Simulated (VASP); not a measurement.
# Cd2H (P3m1) in VASP: relaxation of cell and atoms with PBE

Aim: the relaxation of cell and atoms of Cd2H with PBE.

Program: VASP 6.6.1. These are calculated values, not measurements. Logs are shortened: lines on timing, memory, paths and dates and some standing lists are left out, and cuts for length are marked.

**1. The cell of the first run**

It takes space group P3m1 (No. 156, trigonal). The conventional cell has a = 3.483 Å, b = 3.483 Å, c = 5.247 Å, α = 90.00°, β = 90.00°, γ = 120.00°. Within 2.7 Å of Cd (site symmetry 3m) lie 3 H at 2.04 Å. Within 4.1 Å of Cd (site symmetry 3m) lie 6 H at 3.15 to 3.46 Å and 12 Cd at 3.22 to 3.48 Å. H (site symmetry 3m) has 3 Cd at 2.04 Å within 2.7 Å.

**2. Relaxation of cell and atoms, PBE**

File INCAR:

```
SYSTEM = Cd2H
PREC     = Accurate       ! precision mode
ENCUT    = 600            ! plane-wave cutoff, eV
EDIFF    = 1E-6           ! SCF threshold, eV
ISMEAR   = 0              ! smearing method
SIGMA    = 0.1            ! smearing width, eV
LREAL    = .FALSE.        ! projectors in reciprocal space
LASPH    = .TRUE.         ! aspherical terms in the spheres
NELM     = 100            ! most SCF steps
ALGO     = Normal         ! electronic algorithm
ISIF     = 3              ! what is computed and relaxed
LWAVE    = .FALSE.        ! write WAVECAR
LCHARG   = .FALSE.        ! write CHGCAR
GGA      = PE             ! functional
IBRION   = 2              ! ionic algorithm
NSW      = 80             ! ionic steps
EDIFFG   = -0.01          ! ionic threshold
```

File KPOINTS:

```
Automatic mesh
0
G
  15 15 8
  0 0 0
```

File POSCAR:

```
Cd2H
1.0
    3.4834633209      0.0000000000      0.0000000000
   -1.7417316604      3.0167677291      0.0000000000
    0.0000000000      0.0000000000      5.2467237171
Cd H
2 1
Direct
    0.6666666667      0.3333333333      0.8341699451
    0.3333333333      0.6666666667      0.3560936440
    0.0000000000      0.0000000000     -0.1062635891
```

Potentials or basis: VASP PAW PBE potentials, release 64 (Cd, H).

Started as:

```console
$ cat potpaw_PBE.64/Cd/POTCAR potpaw_PBE.64/H/POTCAR > POTCAR
$ mpirun -np 1 vasp_std > vasp.out
```

OUTCAR:

```text
SYSTEM = Cd2H
   PREC = Accurate
   ENCUT = 600
   EDIFF = 1E-6
   ISMEAR = 0
   LREAL = .FALSE.
   LASPH = .TRUE.
   NELM = 100
   ISIF = 3
   GGA = PE
   IBRION = 2
   NSW = 80
   EDIFFG = -0.01

 ion  position               nearest neighbor table
   1  0.667  0.333  0.834-   3 2.04   3 2.04   3 2.04   2 3.22   2 3.22   2 3.22   2 3.40   2 3.40
                             2 3.40
   2  0.333  0.667  0.356-   1 3.22   1 3.22   1 3.22   1 3.40   1 3.40   1 3.40
   3  0.000  0.000  0.894-   1 2.04   1 2.04   1 2.04

  LATTYP: Found a hexagonal cell.
 ALAT       =     3.4834633209
 C/A-ratio  =     1.5061802677

  Lattice vectors:

 A1 = (   3.4834633209,   0.0000000000,   0.0000000000)
 A2 = (  -1.7417316604,   3.0167677291,   0.0000000000)
 A3 = (   0.0000000000,   0.0000000000,   5.2467237171)

Analysis of symmetry for initial positions (statically):
=====================================================================
 Subroutine PRICEL returns:
 Original cell was already a primitive cell.

 Routine SETGRP: Setting up the symmetry group for a
 hexagonal supercell.

 Subroutine GETGRP returns: Found  6 space group operations
 (whereof  6 operations were pure point group operations)
 out of a pool of 24 trial point group operations.

The static configuration has the point symmetry C_3v.

Analysis of symmetry for dynamics (positions and initial velocities):
=====================================================================
 Subroutine PRICEL returns:
 Original cell was already a primitive cell.

 Routine SETGRP: Setting up the symmetry group for a
 hexagonal supercell.

 Subroutine GETGRP returns: Found  6 space group operations
 (whereof  6 operations were pure point group operations)
 out of a pool of 24 trial point group operations.

The dynamic configuration has the point symmetry C_3v.

 Subroutine INISYM returns: Found  6 space group operations
 (whereof  6 operations are pure point group operations),
 and found     1 'primitive' translations

----------------------------------------------------------------------------------------

                                     Primitive cell

  volume of cell :      55.1368

  direct lattice vectors                    reciprocal lattice vectors
     3.483463321  0.000000000  0.000000000     0.287070627  0.165740304  0.000000000
    -1.741731660  3.016767729  0.000000000     0.000000000  0.331480608  0.000000000
     0.000000000  0.000000000  5.246723717     0.000000000  0.000000000  0.190595132

  length of vectors
     3.483463321  3.483463321  5.246723717     0.331480608  0.331480608  0.190595132

  position of ions in fractional coordinates (direct lattice)
     0.666666667  0.333333333  0.834169945
     0.333333333  0.666666667  0.356093644
     0.000000000  0.000000000  0.893736411

  ion indices of the primitive-cell ions
   primitive index   ion index
                 1           1
                 2           2
                 3           3

----------------------------------------------------------------------------------------

 KPOINTS: Automatic mesh

Automatic generation of k-mesh.
 Grid dimensions read from file:
 generate k-points for:   15   15    8

 Generating k-lattice:

  Cartesian coordinates                     Fractional coordinates (reciprocal lattice)
     0.019138042  0.011049354  0.000000000     0.066666667  0.000000000  0.000000000
     0.000000000  0.022098707  0.000000000     0.000000000  0.066666667  0.000000000
     0.000000000  0.000000000  0.023824392     0.000000000  0.000000000  0.125000000

  Length of vectors
     0.022098707  0.022098707  0.023824392

  Shift w.r.t. Gamma in fractional coordinates (k-lattice)
     0.000000000  0.000000000  0.000000000

 Subroutine IBZKPT returns following result:
 ===========================================

 Found    192 irreducible k-points:

 Following reciprocal coordinates:
            Coordinates               Weight
  0.000000  0.000000  0.000000      1.000000
  0.066667  0.000000  0.000000      6.000000
  0.133333  0.000000  0.000000      6.000000
  0.200000  0.000000  0.000000      6.000000
  0.266667  0.000000  0.000000      6.000000
  0.333333  0.000000  0.000000      6.000000
[... 16 lines left out ...]
  0.333333  0.200000  0.000000     12.000000
  0.400000  0.200000  0.000000      6.000000
 [... further k-points ...]
   k-points           NKPTS =    192   k-points in BZ     NKDIM =    192   number of bands    NBANDS=     16
   number of dos      NEDOS =    301   number of ions     NIONS =      3
   total plane-waves  NPLWV =  32928
   dimension x,y,z NGX =    28 NGY =   28 NGZ =   42
   dimension x,y,z NGXF=    56 NGYF=   56 NGZF=   84
   ions per type =               2   1
   NGX,Y,Z   is equivalent  to a cutoff of  13.36, 13.36, 13.31 a.u.
   NGXF,Y,Z  is equivalent  to a cutoff of  26.73, 26.73, 26.62 a.u.
 SYSTEM =  Cd2H
   PREC   = accura    normal or accurate (medium, high low for compatibility)
   ISTART =      0    job   : 0-new  1-cont  2-samecut
   ICHARG =      2    charge: 1-file 2-atom 10-const
   ISPIN  =      1    spin polarized calculation?
   LNONCOLLINEAR =      F non collinear calculations
   LSORBIT =      F    spin-orbit coupling
   LASPH  =      T    aspherical Exc in radial PAW
   ENCUT  =  600.0 eV  44.10 Ry    6.64 a.u.   6.96  6.96 10.48*2*pi/ulx,y,z
   NELM   =    100;   NELMIN=  2; NELMDL= -5     # of ELM steps
   EDIFF  = 0.1E-05   stopping-criterion for ELM
   LREAL  =      F    real-space projection
   EDIFFG = -.1E-01   stopping-criterion for IOM
   NSW    =     80    number of steps for IOM
   IBRION =      2    ionic relax: 0-MD 1-quasi-New 2-CG
   NFREE  =      1    steps in history (QN), initial steepest desc. (CG)
   ISIF   =      3    stress and relaxation
   ISYM   =      2    0-nonsym 1-usesym 2-fastsym
   POTIM  = 0.5000    time-step for ionic-motion
   TEBEG  =    0.0;   TEEND  =   0.0 temperature during run
   PSTRESS=    0.0 pullay stress
   NELECT =      25.0000    total number of electrons
   NUPDOWN=      -1.0000    fix difference up-down
   EMIN   =  10.00;   EMAX   =-10.00  energy-range for DOS
   EFERMI =   0.00;   METHOD = LEGACY
   ISMEAR =     0;   SIGMA  =   0.10  broadening in eV -4-tet -1-fermi 0-gaus
   EFERMI_NEDOS =   21; number of points for ismear=-14 and -15
   IALGO  =     38    algorithm
   IMIX   =      4    mixing-type and parameters
     AMIX     =   0.40;   BMIX     =  1.00
     AMIX_MAG =   1.60;   BMIX_MAG =  1.00
  volume/ion in A,a.u.               =      18.38       124.03
  Fermi-wavevector in a.u.,A,eV,Ry     =   1.257692  2.376694 21.521558  1.581790
  Thomas-Fermi vector in A             =   2.391339
   LORBIT       =      0    0 simple, 1 ext, 2 COOP (PROOUT), +10 PAW based schemes
   GGA     = PE    functional components
   LHFCALC =     F    Hartree Fock is set to
   AEXX    =    0.0000 exact exchange contribution
   IVDW    =     0    specifies the selected vdW correction
   LEPSILON=     F    determine dielectric tensor
   LRPA    =     F    only Hartree local field effects (RPA)
 conjugate gradient relaxation of ions
 non-spin polarized calculation
 Gauss-broadening in eV      SIGMA  =   0.10
  energy-cutoff  :      600.00
  volume of cell :       55.14
 maximum number of plane-waves:      1859
   NGX = 13   NGY = 13   NGZ = 21

--------------------------------------- Ionic step        1  -------------------------------------------

 number of electron      25.0000006 magnetization

 Free energy of the ion-electron system (eV)
  ---------------------------------------------------
  ext. energy  EPLUGINS =         0.00000000
  ---------------------------------------------------
  free energy    TOTEN  =        -3.81361393 eV

  energy without entropy =       -3.80775178  energy(sigma->0) =       -3.81068285

------------------------ aborting loop because EDIFF is reached ----------------------------------------

  FORCE on cell =-STRESS in cart. coord.  units (eV):
  Direction    XX          YY          ZZ          XY          YZ          ZX
  --------------------------------------------------------------------------------------
  -------------------------------------------------------------------------------------
  Total        0.0389392      0.0389392      0.1500832      0.0000000      0.0000000      0.0000000
  in kB        1.1315035      1.1315035      4.3611543      0.0000000      0.0000000      0.0000000
  external PRESSURE =       2.2080538 kB  Pullay stress =       0.0000000 kB
[... 92 lines left out ...]
  FREE ENERGIE OF THE ION-ELECTRON SYSTEM (eV)
  ---------------------------------------------------
  free  energy   TOTEN  =        -3.8142254842 eV

  energy  without entropy=       -3.8082126381  energy(sigma->0) =       -3.81121906

 E-fermi :   1.7433     XC(G=0):  -9.9996

 val. band max:        1.7280711454   @ k =   0.3333   0.2000   0.1250
 cond. band min:       1.7500891713   @ k =   0.0000   0.4667   0.1250
 fundamental gap:      0.0220180258
 Fermi energy:         1.7433064109

 k-point     1 :       0.0000    0.0000    0.0000
  band No.  band energies     occupation
      1      -8.0502      2.00000
      2      -7.2917      2.00000
      3      -7.2917      2.00000
      4      -7.0381      2.00000
      5      -7.0381      2.00000
      6      -6.9969      2.00000
[... 433 lines left out ...]
      3      -7.1944      2.00000
      4      -7.1580      2.00000
      5      -7.0996      2.00000
      6      -6.8638      2.00000
[... 8 lines left out ...]
     15       4.9188      0.00000
     16       5.1193      0.00000

 [... further k-points ...]

[... ionic steps 4 to 12 ...]

--------------------------------------- Ionic step       13  -------------------------------------------

 number of electron      24.9999998 magnetization

------------------------ aborting loop because EDIFF is reached ----------------------------------------
[... 69 lines left out ...]
--------------------------------------- Ionic step       15  -------------------------------------------

 number of electron      24.9999999 magnetization

 Free energy of the ion-electron system (eV)
  ---------------------------------------------------
  ext. energy  EPLUGINS =         0.00000000
  ---------------------------------------------------
  free energy    TOTEN  =        -3.81604528 eV

  energy without entropy =       -3.80967396  energy(sigma->0) =       -3.81285962

 E-fermi :   1.7608     XC(G=0): -10.0238

 val. band max:        1.7556323397   @ k =  -0.2000   0.4667   0.3750
 cond. band min:       1.7726450718   @ k =   0.2667   0.2000   0.3750
 fundamental gap:      0.0170127321
 Fermi energy:         1.7608265187

 k-point     1 :       0.0000    0.0000    0.0000
  band No.  band energies     occupation
      1      -8.0035      2.00000
      2      -7.2580      2.00000
      3      -7.2580      2.00000
      4      -7.0240      2.00000
      5      -7.0240      2.00000
      6      -6.9708      2.00000
[... 433 lines left out ...]
      3      -7.1729      2.00000
      4      -7.1430      2.00000
      5      -7.0785      2.00000
      6      -6.8467      2.00000
[... 8 lines left out ...]
     15       5.0270      0.00000
     16       5.1775      0.00000

 [... further k-points ...]

------------------------ aborting loop because EDIFF is reached ----------------------------------------

  FORCE on cell =-STRESS in cart. coord.  units (eV):
  Direction    XX          YY          ZZ          XY          YZ          ZX
  --------------------------------------------------------------------------------------
  -------------------------------------------------------------------------------------
  Total        0.0151008      0.0151008      0.0089954      0.0000000     -0.0000000      0.0000000
  in kB        0.4339300      0.4339300      0.2584870      0.0000000     -0.0000000      0.0000000
  external PRESSURE =       0.3754490 kB  Pullay stress =       0.0000000 kB
[... 18 lines left out ...]
  FREE ENERGIE OF THE ION-ELECTRON SYSTEM (eV)
  ---------------------------------------------------
  free  energy   TOTEN  =        -3.8160452766 eV

  energy  without entropy=       -3.8096739637  energy(sigma->0) =       -3.81285962

 reached required accuracy - stopping structural energy minimisation
```

Run time: 8.5 min. Hardware: 1 thread of Intel Xeon 6975P-C (Granite Rapids), shared host; peak memory 0.34 GiB.

What came out:

```yaml
Free_energy: -3.8160 eV
Relaxed_volume: 18.59 Å³/atom
Relaxed_cell: a = 3.463 Å, b = 3.463 Å, c = 5.370 Å, α = 90.00°, β = 90.00°, γ = 120.00°
Space_group_after_relaxing_to_0.1_Å: P3m1 (No. 156)
Energy_gained_by_relaxing: 0.8 meV/atom
Ionic_steps: 15
Pressure_after_relaxing: 0.0 GPa
Largest_force_after_relaxing: 0.010 eV/Å
Band_gap_on_the_k_mesh: zero (an odd number of electrons rules out a gap without spin polarisation)
```

Forces in eV/Å, atoms in the order of the input:
```
Cd   0.000  0.000  0.009
Cd   0.000  0.000  0.001
H    0.000  0.000 -0.010
```

The path:
| step | energy change (eV) | largest force (eV/Å) | pressure (GPa) | volume (Å³) |
| --- | --- | --- | --- | --- |
| 1 | 0.0000 | 0.0194 | 0.22 | 55.14 |
| 2 | -0.0004 | 0.0224 | 0.09 | 55.34 |
| 3 | -0.0006 | 0.0256 | -0.03 | 55.56 |
| 4 | -0.0006 | 0.0319 | -0.27 | 56.00 |
| 5 | -0.0007 | 0.0285 | -0.10 | 55.75 |
| 6 | -0.0007 | 0.0296 | -0.16 | 55.83 |
| 7 | -0.0010 | 0.0284 | -0.15 | 55.86 |
| 8 | -0.0019 | 0.0241 | -0.12 | 55.91 |
| 9 | -0.0018 | 0.0210 | -0.03 | 56.02 |
| 10 | -0.0022 | 0.0198 | -0.11 | 55.96 |
| 11 | -0.0022 | 0.0197 | -0.08 | 55.97 |
| 12 | -0.0024 | 0.0133 | 0.01 | 55.77 |
| 13 | -0.0023 | 0.0111 | 0.07 | 55.69 |
| 14 | -0.0024 | 0.0117 | 0.07 | 55.72 |
| 15 | -0.0024 | 0.0095 | 0.04 | 55.76 |

Final structure:
```
Cd H
1.0
     3.46263    0.00000    0.00000
    -1.73131    2.99872    0.00000
     0.00000    0.00000    5.36969
Cd H
2 1
Cartesian
  1.7313 0.9996 4.4947
  0.0000 1.9992 1.9245
  1.7313 2.9987 4.7713
```

PBE usually gives volumes a little too large and moduli too small. Zero-point motion and thermal expansion aren't in these numbers.
